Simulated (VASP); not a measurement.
# YHSe (P-6m2) in VASP: single point with r2SCAN

Aim: the single point of YHSe with r2SCAN.

Program: VASP 6.6.1. These are calculated values, not measurements. Logs are shortened: lines on timing, memory, paths and dates and some standing lists are left out, and cuts for length are marked.

## (1) The cell of the first run

The structure is hexagonal, space group P-6m2 (No. 187). The conventional cell has a = 3.841 Å, b = 3.841 Å, c = 3.916 Å, α = 90.00°, β = 90.00°, γ = 120.00°. Y (site symmetry -6m2) has 3 H at 2.22 Å and 6 Se at 2.96 Å within 3.0 Å. Within 3.0 Å of H (site symmetry -6m2) lie 3 Y at 2.22 Å and 6 Se at 2.96 Å. Within 4.0 Å of Se (site symmetry -6m2) lie 6 Y at 2.96 Å and 6 H at 2.96 Å and 8 Se at 3.84 to 3.92 Å.

## (2) Single point, r2SCAN

Input file POSCAR:

```
YHSe
1.0
    3.8409313358      0.0000000000      0.0000000000
   -1.9204656679      3.3263441110      0.0000000000
    0.0000000000      0.0000000000      3.9155495600
Y H Se
1 1 1
Direct
    0.0000000000      0.0000000000      0.0000000000
    0.3333333333      0.6666666667      0.0000000000
    0.6666666667      0.3333333333      0.5000000000
```

Input file INCAR.step1:

```
SYSTEM = YHSe
  ALGO = Normal
  EDIFF = 1E-4
  ENCUT = 520
  GGA = PE
  ISMEAR = 0
  LASPH = .TRUE.
  LCHARG = .FALSE.
  LREAL = .FALSE.
  LWAVE = .TRUE.
  NBANDS = 16
  NELM = 100
  PREC = Accurate
  SIGMA = 0.05
```

Input file INCAR.step2:

```
SYSTEM = YHSe
  ALGO = Normal
  EDIFF = 1E-6
  ENCUT = 520
  ISIF = 2
  ISMEAR = 0
  ISTART = 1
  LASPH = .TRUE.
  LCHARG = .TRUE.
  LELF = .TRUE.
  LMIXTAU = .TRUE.
  LREAL = .FALSE.
  LVHAR = .TRUE.
  LWAVE = .FALSE.
  METAGGA = R2SCAN
  NBANDS = 16
  NELM = 100
  PREC = Accurate
  SIGMA = 0.05
```

Input file KPOINTS:

```
k-points
0
G
  9 9 8
  0 0 0
```

Potentials or basis: VASP PAW PBE potentials, release 64 (Y_sv, H, Se).

On the command line:

```sh
$ cat potpaw_PBE.64/Y_sv/POTCAR potpaw_PBE.64/H/POTCAR potpaw_PBE.64/Se/POTCAR > POTCAR
$ cp INCAR.step1 INCAR
$ mpirun -np 1 vasp_std > vasp.out
$ cp INCAR.step2 INCAR
$ mpirun -np 1 vasp_std > vasp.out
```

OUTCAR:

```text
SYSTEM = YHSe
   EDIFF = 1E-6
   ENCUT = 520
   ISIF = 2
   ISMEAR = 0
   ISTART = 1
   LASPH = .TRUE.
   LREAL = .FALSE.
   METAGGA = R2SCAN
   NELM = 100
   PREC = Accurate

 ion  position               nearest neighbor table
   1  0.000  0.000  0.000-   2 2.22   2 2.22   2 2.22   3 2.96   3 2.96   3 2.96   3 2.96   3 2.96
                             3 2.96
   2  0.333  0.667  0.000-   1 2.22   1 2.22   1 2.22
   3  0.667  0.333  0.500-   1 2.96   1 2.96   1 2.96   1 2.96   1 2.96   1 2.96

  LATTYP: Found a hexagonal cell.
 ALAT       =     3.8409313358
 C/A-ratio  =     1.0194271175

  Lattice vectors:

 A1 = (   3.8409313358,   0.0000000000,   0.0000000000)
 A2 = (  -1.9204656679,   3.3263441110,   0.0000000000)
 A3 = (   0.0000000000,   0.0000000000,   3.9155495600)

Analysis of symmetry for initial positions (statically):
=====================================================================
 Subroutine PRICEL returns:
 Original cell was already a primitive cell.

 Routine SETGRP: Setting up the symmetry group for a
 hexagonal supercell.

 Subroutine GETGRP returns: Found 12 space group operations
 (whereof 12 operations were pure point group operations)
 out of a pool of 24 trial point group operations.

The static configuration has the point symmetry D_3h.

Analysis of symmetry for dynamics (positions and initial velocities):
=====================================================================
 Subroutine PRICEL returns:
 Original cell was already a primitive cell.

 Routine SETGRP: Setting up the symmetry group for a
 hexagonal supercell.

 Subroutine GETGRP returns: Found 12 space group operations
 (whereof 12 operations were pure point group operations)
 out of a pool of 24 trial point group operations.

The dynamic configuration has the point symmetry D_3h.

 Subroutine INISYM returns: Found 12 space group operations
 (whereof 12 operations are pure point group operations),
 and found     1 'primitive' translations

----------------------------------------------------------------------------------------

                                     Primitive cell

  volume of cell :      50.0261

  direct lattice vectors                    reciprocal lattice vectors
     3.840931336  0.000000000  0.000000000     0.260353522  0.150315176  0.000000000
    -1.920465668  3.326344111  0.000000000     0.000000000  0.300630352  0.000000000
     0.000000000  0.000000000  3.915549560     0.000000000  0.000000000  0.255391992

  length of vectors
     3.840931336  3.840931336  3.915549560     0.300630352  0.300630352  0.255391992

  position of ions in fractional coordinates (direct lattice)
     0.000000000  0.000000000  0.000000000
     0.333333333  0.666666667  0.000000000
     0.666666667  0.333333333  0.500000000

  ion indices of the primitive-cell ions
   primitive index   ion index
                 1           1
                 2           2
                 3           3

----------------------------------------------------------------------------------------

 KPOINTS: k-points

Automatic generation of k-mesh.
 Grid dimensions read from file:
 generate k-points for:    9    9    8

 Generating k-lattice:

  Cartesian coordinates                     Fractional coordinates (reciprocal lattice)
     0.028928169  0.016701686  0.000000000     0.111111111  0.000000000  0.000000000
     0.000000000  0.033403372  0.000000000     0.000000000  0.111111111  0.000000000
     0.000000000  0.000000000  0.031923999     0.000000000  0.000000000  0.125000000

  Length of vectors
     0.033403372  0.033403372  0.031923999

  Shift w.r.t. Gamma in fractional coordinates (k-lattice)
     0.000000000  0.000000000  0.000000000

 Subroutine IBZKPT returns following result:
 ===========================================

 Found     60 irreducible k-points:

 Following reciprocal coordinates:
            Coordinates               Weight
  0.000000  0.000000  0.000000      1.000000
  0.111111  0.000000  0.000000      6.000000
  0.222222  0.000000  0.000000      6.000000
  0.333333  0.000000  0.000000      6.000000
  0.444444  0.000000  0.000000      6.000000
  0.111111  0.111111  0.000000      6.000000
[... 16 lines left out ...]
  0.333333  0.222222  0.125000     24.000000
  0.333333  0.333333  0.125000      4.000000
 [... further k-points ...]
   k-points           NKPTS =     60   k-points in BZ     NKDIM =     60   number of bands    NBANDS=     16
   number of dos      NEDOS =    301   number of ions     NIONS =      3
   total plane-waves  NPLWV =  27000
   dimension x,y,z NGX =    30 NGY =   30 NGZ =   30
   dimension x,y,z NGXF=    60 NGYF=   60 NGZF=   60
   ions per type =               1   1   1
   NGX,Y,Z   is equivalent  to a cutoff of  12.98, 12.98, 12.74 a.u.
   NGXF,Y,Z  is equivalent  to a cutoff of  25.97, 25.97, 25.47 a.u.
 SYSTEM =  YHSe
   PREC   = accura    normal or accurate (medium, high low for compatibility)
   ISTART =      1    job   : 0-new  1-cont  2-samecut
   ICHARG =      0    charge: 1-file 2-atom 10-const
   ISPIN  =      1    spin polarized calculation?
   LNONCOLLINEAR =      F non collinear calculations
   LSORBIT =      F    spin-orbit coupling
   LASPH  =      T    aspherical Exc in radial PAW
   ENCUT  =  520.0 eV  38.22 Ry    6.18 a.u.   7.14  7.14  7.28*2*pi/ulx,y,z
   NELM   =    100;   NELMIN=  2; NELMDL=  0     # of ELM steps
   EDIFF  = 0.1E-05   stopping-criterion for ELM
   LREAL  =      F    real-space projection
   EDIFFG = 0.1E-04   stopping-criterion for IOM
   NSW    =      0    number of steps for IOM
   IBRION =     -1    ionic relax: 0-MD 1-quasi-New 2-CG
   NFREE  =      0    steps in history (QN), initial steepest desc. (CG)
   ISIF   =      2    stress and relaxation
   ISYM   =      2    0-nonsym 1-usesym 2-fastsym
   POTIM  = 0.5000    time-step for ionic-motion
   TEBEG  =    0.0;   TEEND  =   0.0 temperature during run
   PSTRESS=    0.0 pullay stress
   NELECT =      18.0000    total number of electrons
   NUPDOWN=      -1.0000    fix difference up-down
   EMIN   =  10.00;   EMAX   =-10.00  energy-range for DOS
   EFERMI =   0.00;   METHOD = LEGACY
   ISMEAR =     0;   SIGMA  =   0.05  broadening in eV -4-tet -1-fermi 0-gaus
   EFERMI_NEDOS =   21; number of points for ismear=-14 and -15
   IALGO  =     38    algorithm
   IMIX   =      4    mixing-type and parameters
     AMIX     =   0.40;   BMIX     =  1.00
     AMIX_MAG =   1.60;   BMIX_MAG =  1.00
  volume/ion in A,a.u.               =      16.68       112.53
  Fermi-wavevector in a.u.,A,eV,Ry     =   1.164395  2.200387 18.446980  1.355815
  Thomas-Fermi vector in A             =   2.300933
   LORBIT       =      0    0 simple, 1 ext, 2 COOP (PROOUT), +10 PAW based schemes
   METAGGA = R2SCAN    functional components
   LHFCALC =     F    Hartree Fock is set to
   AEXX    =    0.0000 exact exchange contribution
   IVDW    =     0    specifies the selected vdW correction
   LEPSILON=     F    determine dielectric tensor
   LRPA    =     F    only Hartree local field effects (RPA)
 non-spin polarized calculation
 Gauss-broadening in eV      SIGMA  =   0.05
  energy-cutoff  :      520.00
  volume of cell :       50.03
 maximum number of plane-waves:      1365
 NGX is ok and might be reduce to    30
   NGX = 15   NGY = 15   NGZ = 15

 number of electron      18.0000002 magnetization

 Free energy of the ion-electron system (eV)
  ---------------------------------------------------
  ext. energy  EPLUGINS =         0.00000000
  ---------------------------------------------------
  free energy    TOTEN  =       -43.05775115 eV

  energy without entropy =      -43.05775115  energy(sigma->0) =      -43.05775115

 E-fermi :   3.9907     XC(G=0): -10.7391

 val. band max:        3.6639844851   @ k =   0.0000   0.0000   0.5000
 cond. band min:       5.7223360495   @ k =   0.0000   0.0000   0.0000
 fundamental gap:      2.0583515644
 Fermi energy:         3.9907455243

 k-point     1 :       0.0000    0.0000    0.0000
  band No.  band energies     occupation
      1     -39.7892      2.00000
      2     -19.1105      2.00000
      3     -19.0027      2.00000
      4     -19.0027      2.00000
      5      -9.8326      2.00000
      6       0.1515      2.00000
[... 8 lines left out ...]
     15      11.5357      0.00000
     16      13.4260      0.00000

 k-point     2 :       0.1111    0.0000    0.0000
  band No.  band energies     occupation
      1     -39.7866      2.00000
      2     -19.1054      2.00000
      3     -19.0426      2.00000
      4     -19.0102      2.00000
      5      -9.7291      2.00000
      6      -0.0111      2.00000
[... 8 lines left out ...]
     15      11.9681      0.00000
     16      13.5114      0.00000

 k-point     3 :       0.2222    0.0000    0.0000
  band No.  band energies     occupation
      1     -39.7800      2.00000
      2     -19.1411      2.00000
      3     -19.0925      2.00000
      4     -19.0290      2.00000
      5      -9.4601      2.00000
      6      -0.5408      2.00000
[... 8 lines left out ...]
     15      12.1733      0.00000
     16      14.0011      0.00000

 k-point     4 :       0.3333    0.0000    0.0000
  band No.  band energies     occupation
      1     -39.7725      2.00000
      2     -19.2495      2.00000
      3     -19.0778      2.00000
      4     -19.0503      2.00000
      5      -9.1385      2.00000
      6      -1.1577      2.00000
[... 8 lines left out ...]
     15      11.9462      0.00000
     16      13.9505      0.00000
[... 324 lines left out ...]
 k-point    22 :       0.2222    0.2222    0.1250
  band No.  band energies     occupation
      1     -39.7680      2.00000
      2     -19.2463      2.00000
      3     -19.1021      2.00000
      4     -19.0943      2.00000
      5      -8.9761      2.00000
      6      -1.0182      2.00000
[... 8 lines left out ...]
     15      12.1867      0.00000
     16      13.7764      0.00000

 k-point    23 :       0.3333    0.2222    0.1250
  band No.  band energies     occupation
      1     -39.7643      2.00000
      2     -19.2677      2.00000
      3     -19.1432      2.00000
      4     -19.0863      2.00000
      5      -8.8273      2.00000
      6      -1.0444      2.00000
[... 8 lines left out ...]
     15      12.2303      0.00000
     16      13.3197      0.00000

 k-point    24 :       0.3333    0.3333    0.1250
  band No.  band energies     occupation
      1     -39.7630      2.00000
      2     -19.2182      2.00000
      3     -19.2152      2.00000
      4     -19.0834      2.00000
      5      -8.7769      2.00000
      6      -0.7799      2.00000
[... 8 lines left out ...]
     15      12.1827      0.00000
     16      12.7356      0.00000

 [... further k-points ...]

------------------------ aborting loop because EDIFF is reached ----------------------------------------

  FORCE on cell =-STRESS in cart. coord.  units (eV):
  Direction    XX          YY          ZZ          XY          YZ          ZX
  --------------------------------------------------------------------------------------
  -------------------------------------------------------------------------------------
  Total       -0.0367919     -0.0367919      0.0277623      0.0000000     -0.0000000      0.0000000
  in kB       -1.1783281     -1.1783281      0.8891398      0.0000000     -0.0000000      0.0000000
  external PRESSURE =      -0.4891722 kB  Pullay stress =       0.0000000 kB

 VOLUME and BASIS-vectors are now :
 -----------------------------------------------------------------------------
  energy-cutoff  :      520.00
  volume of cell :       50.03
      direct lattice vectors                 reciprocal lattice vectors
     3.840931336  0.000000000  0.000000000     0.260353522  0.150315176  0.000000000
    -1.920465668  3.326344111  0.000000000     0.000000000  0.300630352  0.000000000
     0.000000000  0.000000000  3.915549560     0.000000000  0.000000000  0.255391992

 POSITION                                       TOTAL-FORCE (eV/Angst)
 -----------------------------------------------------------------------------------
      0.00000      0.00000      0.00000         0.000000     -0.000000      0.000000
     -0.00000      2.21756      0.00000        -0.000000      0.000000      0.000000
      1.92047      1.10878      1.95777         0.000000     -0.000000      0.000000
 -----------------------------------------------------------------------------------
    total drift:                               -0.000000      0.000000      0.000000

  FREE ENERGIE OF THE ION-ELECTRON SYSTEM (eV)
  ---------------------------------------------------
  free  energy   TOTEN  =       -43.0577511497 eV

  energy  without entropy=      -43.0577511497  energy(sigma->0) =      -43.05775115
```

Wall time 3.4 min (1 thread of AMD EPYC 7R43 (Zen 3), shared host); peak memory 0.19 GiB.

What came out:

* Free energy: -43.0578 eV
* Pressure: 0.0 GPa
* Band gap on the k mesh: 2.06 eV (least direct gap 2.35 eV)

Caveat: the PAW data sets were made with another functional, which shifts forces and pressure a little; an odd mesh through Γ misses points on the zone boundary, where band edges can lie.
